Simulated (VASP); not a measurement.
# YCo (Cmcm) in VASP: single point with PBEsol

Aim: the single point of YCo with PBEsol.

Everything below comes from runs of VASP 6.6.1. Logs are shortened: lines on timing, memory, paths and dates and some standing lists are left out, and cuts for length are marked.

## 1. The cell of the first run

It takes space group Cmcm (No. 63, orthorhombic). Conventional cell: a = 4.135 Å, b = 10.430 Å, c = 3.847 Å, α = 90.00°, β = 90.00°, γ = 90.00°. Y (site symmetry m2m) has 7 Co at 2.91 to 3.17 Å and 8 Y at 3.55 to 3.85 Å within 3.9 Å. Within 3.0 Å of Co (site symmetry m2m) lie 2 Co at 2.22 Å and 6 Y at 2.91 to 2.97 Å.

## 2. Single point, PBEsol

File INCAR:

```
PREC     = Accurate       # precision mode
ENCUT    = 520            # plane-wave cutoff, eV
EDIFF    = 1E-6           # SCF threshold, eV
ISMEAR   = -1             # smearing method
SIGMA    = 0.03           # smearing width, eV
LREAL    = F              # projectors in reciprocal space
LASPH    = T              # aspherical terms in the spheres
NELM     = 60             # most SCF steps
ALGO     = Normal         # electronic algorithm
ISIF     = 2              # what is computed and relaxed
LWAVE    = F              # write WAVECAR
LCHARG   = F              # write CHGCAR
GGA      = PS             # functional
NBANDS   = 28             # bands
```

File KPOINTS:

```
Automatic mesh
0
Gamma
  9 9 9
```

File POSCAR:

```
YCo
1.0
    2.0674917790     -5.2151665575      0.0000000000
    2.0674917790      5.2151665575      0.0000000000
    0.0000000000      0.0000000000      3.8465081500
Y Co
2 2
Direct
    0.1427775600      0.8572224400      0.7500000000
    0.8572224400      0.1427775600      0.2500000000
    0.4467931400      0.5532068600      0.7500000000
    0.5532068600      0.4467931400      0.2500000000
```

Potentials or basis: VASP PAW PBE potentials, release 64 (Y_sv, Co).

Command:

```
> cat potpaw_PBE.64/Y_sv/POTCAR potpaw_PBE.64/Co/POTCAR > POTCAR
> mpirun -np 1 vasp_std > vasp.out
```

OUTCAR:

```text
PREC = Accurate
   ENCUT = 520
   EDIFF = 1E-6
   ISMEAR = -1
   LREAL = F
   LASPH = T
   NELM = 60
   ISIF = 2
   GGA = PS

 ion  position               nearest neighbor table
   1  0.143  0.857  0.750-   3 2.91   3 2.91   4 2.97   4 2.97   4 2.97   4 2.97   3 3.17   2 3.55
                             2 3.55   2 3.60   2 3.60   2 3.60   2 3.60
   2  0.857  0.143  0.250-   4 2.91   4 2.91   3 2.97   3 2.97   3 2.97   3 2.97   4 3.17   1 3.55
                             1 3.55   1 3.60   1 3.60   1 3.60   1 3.60
   3  0.447  0.553  0.750-   4 2.22   4 2.22   1 2.91   1 2.91   2 2.97   2 2.97   2 2.97   2 2.97
                             1 3.17
   4  0.553  0.447  0.250-   3 2.22   3 2.22   2 2.91   2 2.91   1 2.97   1 2.97   1 2.97   1 2.97
                             2 3.17

  LATTYP: Found a base centered orthorhombic cell.
 ALAT       =     4.1349835580
 B/A-ratio  =     2.5224606020
 C/A-ratio  =     0.9302354159

  Lattice vectors:

 A1 = (   2.0674917790,  -5.2151665575,   0.0000000000)
 A2 = (   2.0674917790,   5.2151665575,   0.0000000000)
 A3 = (   0.0000000000,   0.0000000000,   3.8465081500)

Analysis of symmetry for initial positions (statically):
=====================================================================
 Subroutine PRICEL returns:
 Original cell was already a primitive cell.

 Routine SETGRP: Setting up the symmetry group for a
 base centered orthorhombic supercell.

 Subroutine GETGRP returns: Found  8 space group operations
 (whereof  4 operations were pure point group operations)
 out of a pool of  8 trial point group operations.

The static configuration has the point symmetry C_2h.
 The point group associated with its full space group is D_2h.

Analysis of symmetry for dynamics (positions and initial velocities):
=====================================================================
 Subroutine PRICEL returns:
 Original cell was already a primitive cell.

 Routine SETGRP: Setting up the symmetry group for a
 base centered orthorhombic supercell.

 Subroutine GETGRP returns: Found  8 space group operations
 (whereof  4 operations were pure point group operations)
 out of a pool of  8 trial point group operations.

The dynamic configuration has the point symmetry C_2h.
 The point group associated with its full space group is D_2h.

 Subroutine INISYM returns: Found  8 space group operations
 (whereof  4 operations are pure point group operations),
 and found     1 'primitive' translations
[... 97 lines left out ...]
   ENCUT  =  520.0 eV  38.22 Ry    6.18 a.u.  10.43 10.43  7.15*2*pi/ulx,y,z
   NELM   =     60;   NELMIN=  2; NELMDL= -5     # of ELM steps
   EDIFF  = 0.1E-05   stopping-criterion for ELM
   LREAL  =      F    real-space projection
   EDIFFG = 0.1E-04   stopping-criterion for IOM
   NSW    =      0    number of steps for IOM
   IBRION =     -1    ionic relax: 0-MD 1-quasi-New 2-CG
   NFREE  =      0    steps in history (QN), initial steepest desc. (CG)
   ISIF   =      2    stress and relaxation
   ISYM   =      2    0-nonsym 1-usesym 2-fastsym
   POTIM  = 0.5000    time-step for ionic-motion
   TEBEG  =    0.0;   TEEND  =   0.0 temperature during run
   PSTRESS=    0.0 pullay stress
   NELECT =      40.0000    total number of electrons
   NUPDOWN=      -1.0000    fix difference up-down
   EMIN   =  10.00;   EMAX   =-10.00  energy-range for DOS
   EFERMI =   0.00;   METHOD = LEGACY
   ISMEAR =    -1;   SIGMA  =   0.03  broadening in eV -4-tet -1-fermi 0-gaus
   EFERMI_NEDOS =   21; number of points for ismear=-14 and -15
   IALGO  =     38    algorithm
   IMIX   =      4    mixing-type and parameters
     AMIX     =   0.40;   BMIX     =  1.00
     AMIX_MAG =   1.60;   BMIX_MAG =  1.00
  volume/ion in A,a.u.               =      20.74       139.94
  Fermi-wavevector in a.u.,A,eV,Ry     =   1.283784  2.426000 22.423780  1.648101
  Thomas-Fermi vector in A             =   2.416016
   LORBIT       =      0    0 simple, 1 ext, 2 COOP (PROOUT), +10 PAW based schemes
   GGA     = PS    functional components
   LHFCALC =     F    Hartree Fock is set to
   AEXX    =    0.0000 exact exchange contribution
   IVDW    =     0    specifies the selected vdW correction
   LEPSILON=     F    determine dielectric tensor
   LRPA    =     F    only Hartree local field effects (RPA)
 non-spin polarized calculation
  energy-cutoff  :      520.00
  volume of cell :       82.95
 maximum number of plane-waves:      2251
 NGX is ok and might be reduce to    42
   NGX = 21   NGY = 21   NGZ = 15

 number of electron      40.0000004 magnetization

 Free energy of the ion-electron system (eV)
  ---------------------------------------------------
  ext. energy  EPLUGINS =         0.00000000
  ---------------------------------------------------
  free energy    TOTEN  =       -29.76945554 eV

  energy without entropy =      -29.75838288  energy(sigma->0) =      -29.76391921

 E-fermi :   4.8163     XC(G=0): -10.8122

 val. band max:        4.8159097263   @ k =   0.3333   0.2222   0.4444
 cond. band min:       4.8228351511   @ k =   0.2222   0.1111   0.3333
 fundamental gap:      0.0069254249
 Fermi energy:         4.8163390452

 k-point     1 :       0.0000    0.0000    0.0000
  band No.  band energies     occupation
      1     -37.4395      2.00000
      2     -37.3716      2.00000
      3     -17.6799      2.00000
      4     -17.4758      2.00000
      5     -17.4365      2.00000
      6     -17.3217      2.00000
[... 733 lines left out ...]
     27       8.4759      0.00000
     28       8.5979      0.00000

 [... further k-points ...]

------------------------ aborting loop because EDIFF is reached ----------------------------------------

  FORCE on cell =-STRESS in cart. coord.  units (eV):
  Direction    XX          YY          ZZ          XY          YZ          ZX
  --------------------------------------------------------------------------------------
  -------------------------------------------------------------------------------------
  Total       -3.2756297     -2.9252106     -2.3465564      0.0000000      0.0000000      0.0000000
  in kB      -63.2698434    -56.5013846    -45.3244920      0.0000000      0.0000000      0.0000000
  external PRESSURE =     -55.0319067 kB  Pullay stress =       0.0000000 kB

 VOLUME and BASIS-vectors are now :
 -----------------------------------------------------------------------------
  energy-cutoff  :      520.00
  volume of cell :       82.95
      direct lattice vectors                 reciprocal lattice vectors
     2.067491779 -5.215166557  0.000000000     0.241838930 -0.095874215  0.000000000
     2.067491779  5.215166557  0.000000000     0.241838930  0.095874215  0.000000000
     0.000000000  0.000000000  3.846508150     0.000000000  0.000000000  0.259976051

 POSITION                                       TOTAL-FORCE (eV/Angst)
 -----------------------------------------------------------------------------------
      2.06749      3.72595      2.88488         0.000000      0.109781      0.000000
      2.06749     -3.72595      0.96163         0.000000     -0.109781     -0.000000
      2.06749      0.55497      2.88488         0.000000     -0.031513     -0.000000
      2.06749     -0.55497      0.96163         0.000000      0.031513      0.000000
 -----------------------------------------------------------------------------------
    total drift:                               -0.000000     -0.000000     -0.000000

  FREE ENERGIE OF THE ION-ELECTRON SYSTEM (eV)
  ---------------------------------------------------
  free  energy   TOTEN  =       -29.7694555363 eV

  energy  without entropy=      -29.7583828829  energy(sigma->0) =      -29.76391921
```

OSZICAR:

```text
N       E                     dE             d eps       ncg     rms          rms(c)
DAV:   1     0.299183343024E+03    0.29918E+03   -0.18425E+04  7000   0.153E+03
DAV:   2    -0.650840519802E+01   -0.30569E+03   -0.29639E+03  7040   0.384E+02
[... 12 lines left out ...]
DAV:  15    -0.297694861944E+02    0.23785E-04   -0.13043E-04  9940   0.623E-02    0.116E-01
DAV:  16    -0.297695673304E+02   -0.81136E-04   -0.25650E-04 10024   0.744E-02    0.159E-01
DAV:  17    -0.297694663915E+02    0.10094E-03   -0.24496E-04 10848   0.959E-02    0.624E-02
DAV:  18    -0.297694599749E+02    0.64166E-05   -0.15332E-05  7644   0.175E-02    0.426E-02
DAV:  19    -0.297694575923E+02    0.23826E-05   -0.24983E-06  5304   0.843E-03    0.308E-02
DAV:  20    -0.297694554806E+02    0.21116E-05   -0.86827E-06  8480   0.150E-02    0.158E-03
DAV:  21    -0.297694555363E+02   -0.55684E-07   -0.54550E-07  4768   0.481E-03
   1 F= -.29769456E+02 E0= -.29763919E+02  d E =-.110727E-01
```

Run time: 8.1 min. Hardware: 1 thread of Intel Xeon Platinum 8259CL at 2.50GHz (Skylake/Cascade Lake), shared host; peak memory 0.43 GiB.

Results:

| Quantity | Value |
| --- | --- |
| Free energy | -29.7695 eV |
| Pressure | -5.5 GPa |
| Largest force | 0.110 eV/Å |
| Band gap on the k mesh | zero (bands 20 and 21 overlap by 0.28 eV) |

Forces in eV/Å, atoms in the order of the input:
```
Y    0.000  0.110  0.000
Y    0.000 -0.110  0.000
Co   0.000 -0.032  0.000
Co   0.000  0.032  0.000
```

Levels at points of the mesh, in eV from the Fermi level:
| k point | band 16 | band 17 | band 18 | band 19 | band 20 | band 21 | band 22 | band 23 | band 24 | band 25 |
| --- | --- | --- | --- | --- | --- | --- | --- | --- | --- | --- |
| (0.00, 0.00, 0.00) | -1.09 | -0.89 | -0.63 | -0.62 | -0.33 | 1.24 | 1.41 | 1.42 | 1.72 | 2.01 |

Caveat: the cell stands under tension; the PAW data sets were made with another functional, which shifts forces and pressure a little; the run has no spin polarisation.
